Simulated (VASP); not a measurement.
# HfIr3 (Pm-3m) in VASP: electric field gradients with PBE

Aim: the electric field gradients of HfIr3 with PBE.

All numbers are computed with VASP 6.6.1; they aren't measurements. Logs are shortened: lines on timing, memory, paths and dates and some standing lists are left out, and cuts for length are marked.

## Step 1: The crystal as given

The structure is cubic, space group Pm-3m (No. 221). The conventional cell has a = 3.970 Å, b = 3.970 Å, c = 3.970 Å, α = 90.00°, β = 90.00°, γ = 90.00°. Around Hf (site symmetry m-3m) lie 12 Ir at 2.81 Å. Around Ir (site symmetry 4/mmm) lie 4 Hf at 2.81 Å and 8 Ir at 2.81 Å.

## Step 2: Electric field gradients, PBE

Contents of INCAR:

```
SYSTEM = HfIr3
ALGO = Normal
EDIFF = 1E-8
ENCUT = 520
GGA = PE
ISIF = 2
ISMEAR = -1
LASPH = .TRUE.
LCHARG = .FALSE.
LEFG = .TRUE.
LREAL = .FALSE.
LWAVE = .FALSE.
NBANDS = 26
NELM = 80
PREC = Accurate
SIGMA = 0.15
```

Contents of KPOINTS:

```
k-points
0
G
  10 10 10
  0 0 0
```

Contents of POSCAR:

```
HfIr3
1.0
    3.9697933711      0.0000000000      0.0000000000
    0.0000000000      3.9697933711      0.0000000000
    0.0000000000      0.0000000000      3.9697933711
Hf Ir
1 3
Direct
    0.0000000000      0.0000000000      0.0000000000
    0.0000000000      0.5000000000      0.5000000000
    0.5000000000      0.0000000000      0.5000000000
    0.5000000000      0.5000000000      0.0000000000
```

Potentials or basis: VASP PAW PBE potentials, release 64 (Hf_pv, Ir).

Run with:

```bash
$ cat potpaw_PBE.64/Hf_pv/POTCAR potpaw_PBE.64/Ir/POTCAR > POTCAR
$ mpirun -np 1 vasp_std > vasp.out
```

OUTCAR:

```text
SYSTEM = HfIr3
   EDIFF = 1E-8
   ENCUT = 520
   GGA = PE
   ISIF = 2
   ISMEAR = -1
   LASPH = .TRUE.
   LREAL = .FALSE.
   NELM = 80
   PREC = Accurate

 ion  position               nearest neighbor table
   1  0.000  0.000  0.000-   2 2.81   3 2.81   4 2.81   2 2.81   3 2.81   2 2.81   4 2.81   2 2.81
                             3 2.81   4 2.81   3 2.81   4 2.81
   2  0.000  0.500  0.500-   1 2.81   3 2.81   4 2.81   1 2.81   4 2.81   1 2.81   3 2.81   1 2.81
                             3 2.81   4 2.81   4 2.81   3 2.81
   3  0.500  0.000  0.500-   1 2.81   2 2.81   4 2.81   1 2.81   4 2.81   2 2.81   4 2.81   4 2.81
                             1 2.81   2 2.81   1 2.81   2 2.81
   4  0.500  0.500  0.000-   1 2.81   2 2.81   3 2.81   2 2.81   3 2.81   1 2.81   3 2.81   3 2.81
                             1 2.81   2 2.81   2 2.81   1 2.81

  LATTYP: Found a simple cubic cell.
 ALAT       =     3.9697933711

  Lattice vectors:

 A1 = (   3.9697933711,   0.0000000000,   0.0000000000)
 A2 = (   0.0000000000,   3.9697933711,   0.0000000000)
 A3 = (   0.0000000000,   0.0000000000,   3.9697933711)

Analysis of symmetry for initial positions (statically):
=====================================================================
 Subroutine PRICEL returns:
 Original cell was already a primitive cell.

 Routine SETGRP: Setting up the symmetry group for a
 simple cubic supercell.

 Subroutine GETGRP returns: Found 48 space group operations
 (whereof 48 operations were pure point group operations)
 out of a pool of 48 trial point group operations.

The static configuration has the point symmetry O_h .

Analysis of symmetry for dynamics (positions and initial velocities):
=====================================================================
 Subroutine PRICEL returns:
 Original cell was already a primitive cell.

 Routine SETGRP: Setting up the symmetry group for a
 simple cubic supercell.

 Subroutine GETGRP returns: Found 48 space group operations
 (whereof 48 operations were pure point group operations)
 out of a pool of 48 trial point group operations.

The dynamic configuration has the point symmetry O_h .

 Subroutine INISYM returns: Found 48 space group operations
 (whereof 48 operations are pure point group operations),
 and found     1 'primitive' translations

[... 143 lines left out ...]
  free energy    TOTEN  =       -39.80911993 eV

  energy without entropy =      -39.59345849  energy(sigma->0) =      -39.70128921

 E-fermi :   8.0879     XC(G=0): -13.2946

 val. band max:        8.0823529321   @ k =   0.2000   0.0000   0.0000
 cond. band min:       8.0980977316   @ k =   0.3000   0.3000   0.1000
 fundamental gap:      0.0157447995
 Fermi energy:         8.0878680457

 k-point     1 :       0.0000    0.0000    0.0000
  band No.  band energies     occupation
      1     -21.9479      2.00000
      2     -21.9479      2.00000
      3     -21.9479      2.00000
      4      -1.2476      2.00000
      5       1.9469      2.00000
      6       1.9668      2.00000
[... 685 lines left out ...]
     25      13.4704      0.00000
     26      15.8696      0.00000

 [... further k-points ...]

------------------------ aborting loop because EDIFF is reached ----------------------------------------

  FORCE on cell =-STRESS in cart. coord.  units (eV):
  Direction    XX          YY          ZZ          XY          YZ          ZX
  --------------------------------------------------------------------------------------
  -------------------------------------------------------------------------------------
  Total       -0.3187632     -0.3187632     -0.3187632     -0.0000000     -0.0000000      0.0000000
  in kB       -8.1634758     -8.1634758     -8.1634758     -0.0000000     -0.0000000      0.0000000
  external PRESSURE =      -8.1634758 kB  Pullay stress =       0.0000000 kB

 VOLUME and BASIS-vectors are now :
 -----------------------------------------------------------------------------
  energy-cutoff  :      520.00
  volume of cell :       62.56
      direct lattice vectors                 reciprocal lattice vectors
     3.969793371  0.000000000  0.000000000     0.251902280  0.000000000  0.000000000
     0.000000000  3.969793371  0.000000000     0.000000000  0.251902280  0.000000000
     0.000000000  0.000000000  3.969793371     0.000000000  0.000000000  0.251902280

 POSITION                                       TOTAL-FORCE (eV/Angst)
 -----------------------------------------------------------------------------------
      0.00000      0.00000      0.00000         0.000000      0.000000      0.000000
      0.00000      1.98490      1.98490         0.000000      0.000000      0.000000
      1.98490      0.00000      1.98490         0.000000      0.000000      0.000000
      1.98490      1.98490      0.00000         0.000000      0.000000      0.000000
 -----------------------------------------------------------------------------------
    total drift:                                0.000000      0.000000     -0.000000

  FREE ENERGIE OF THE ION-ELECTRON SYSTEM (eV)
  ---------------------------------------------------
  free  energy   TOTEN  =       -39.8091199280 eV

  energy  without entropy=      -39.5934584895  energy(sigma->0) =      -39.70128921

 Electric field gradients (V/A^2)
---------------------------------------------------------------------
 ion       V_xx      V_yy      V_zz      V_xy      V_xz      V_yz
---------------------------------------------------------------------
   1       0.000     0.000    -0.000     0.000     0.000    -0.000
   2      -0.530     0.265     0.265     0.000    -0.000    -0.000
   3       0.265    -0.530     0.265     0.000     0.000    -0.000
   4       0.265     0.265    -0.530     0.000     0.000    -0.000
---------------------------------------------------------------------

 Electric field gradients after diagonalization (V/A^2)
 (convention: |V_zz| > |V_xx| > |V_yy|)
----------------------------------------------------------------------
 ion       V_xx      V_yy      V_zz     asymmetry (V_yy - V_xx)/ V_zz
----------------------------------------------------------------------
   1       0.000     0.000    -0.000       0.161
   2       0.265     0.265    -0.530       0.000
   3       0.265     0.265    -0.530       0.000
   4       0.265     0.265    -0.530       0.000
----------------------------------------------------------------------

           NMR quadrupolar parameters

 Cq : quadrupolar parameter    Cq=e*Q*V_zz/h
 eta: asymmetry parameters     (V_yy - V_xx)/ V_zz
 Q  : nuclear electric quadrupole moment in mb (millibarn)
----------------------------------------------------------------------
 ion       Cq(MHz)       eta       Q (mb)
----------------------------------------------------------------------
   1      -0.000       0.161       1.000
   2      -0.001       0.000       1.000
   3      -0.001       0.000       1.000
   4      -0.001       0.000       1.000
----------------------------------------------------------------------
```

Wall time 49 s (1 thread of AMD EPYC 9R45 (Zen 5), shared host); peak memory 0.19 GiB.

What came out:

```
Free energy            : -39.8091 eV
Pressure               : -0.8 GPa
Band gap on the k mesh : none (metal or under the smearing width)
```

Levels at points of the mesh, in eV from the Fermi level:
```csv
k point,band 15,band 16,band 17,band 18,band 19,band 20,band 21,band 22,band 23,band 24
"(0.00, 0.00, 0.00)",-0.05,1.22,1.77,1.77,1.77,2.80,2.80,2.80,4.59,4.59
"(0.50, 0.00, 0.00)",-1.64,-1.17,-1.08,-1.08,0.28,1.77,1.95,1.95,3.09,3.57
"(0.50, 0.50, 0.00)",-1.66,-1.59,-1.56,-1.56,-0.74,-0.66,2.83,2.83,3.12,3.12
"(0.50, 0.50, 0.50)",-1.63,-0.11,0.75,0.75,0.75,1.26,1.26,1.26,3.74,3.74
```

Electric field gradients, principal values (V/Å²):
```csv
atom,Vxx,Vyy,Vzz
1 Hf,0.000,0.000,0.000
2 Ir,0.265,0.265,-0.530
3 Ir,0.265,0.265,-0.530
4 Ir,0.265,0.265,-0.530
```
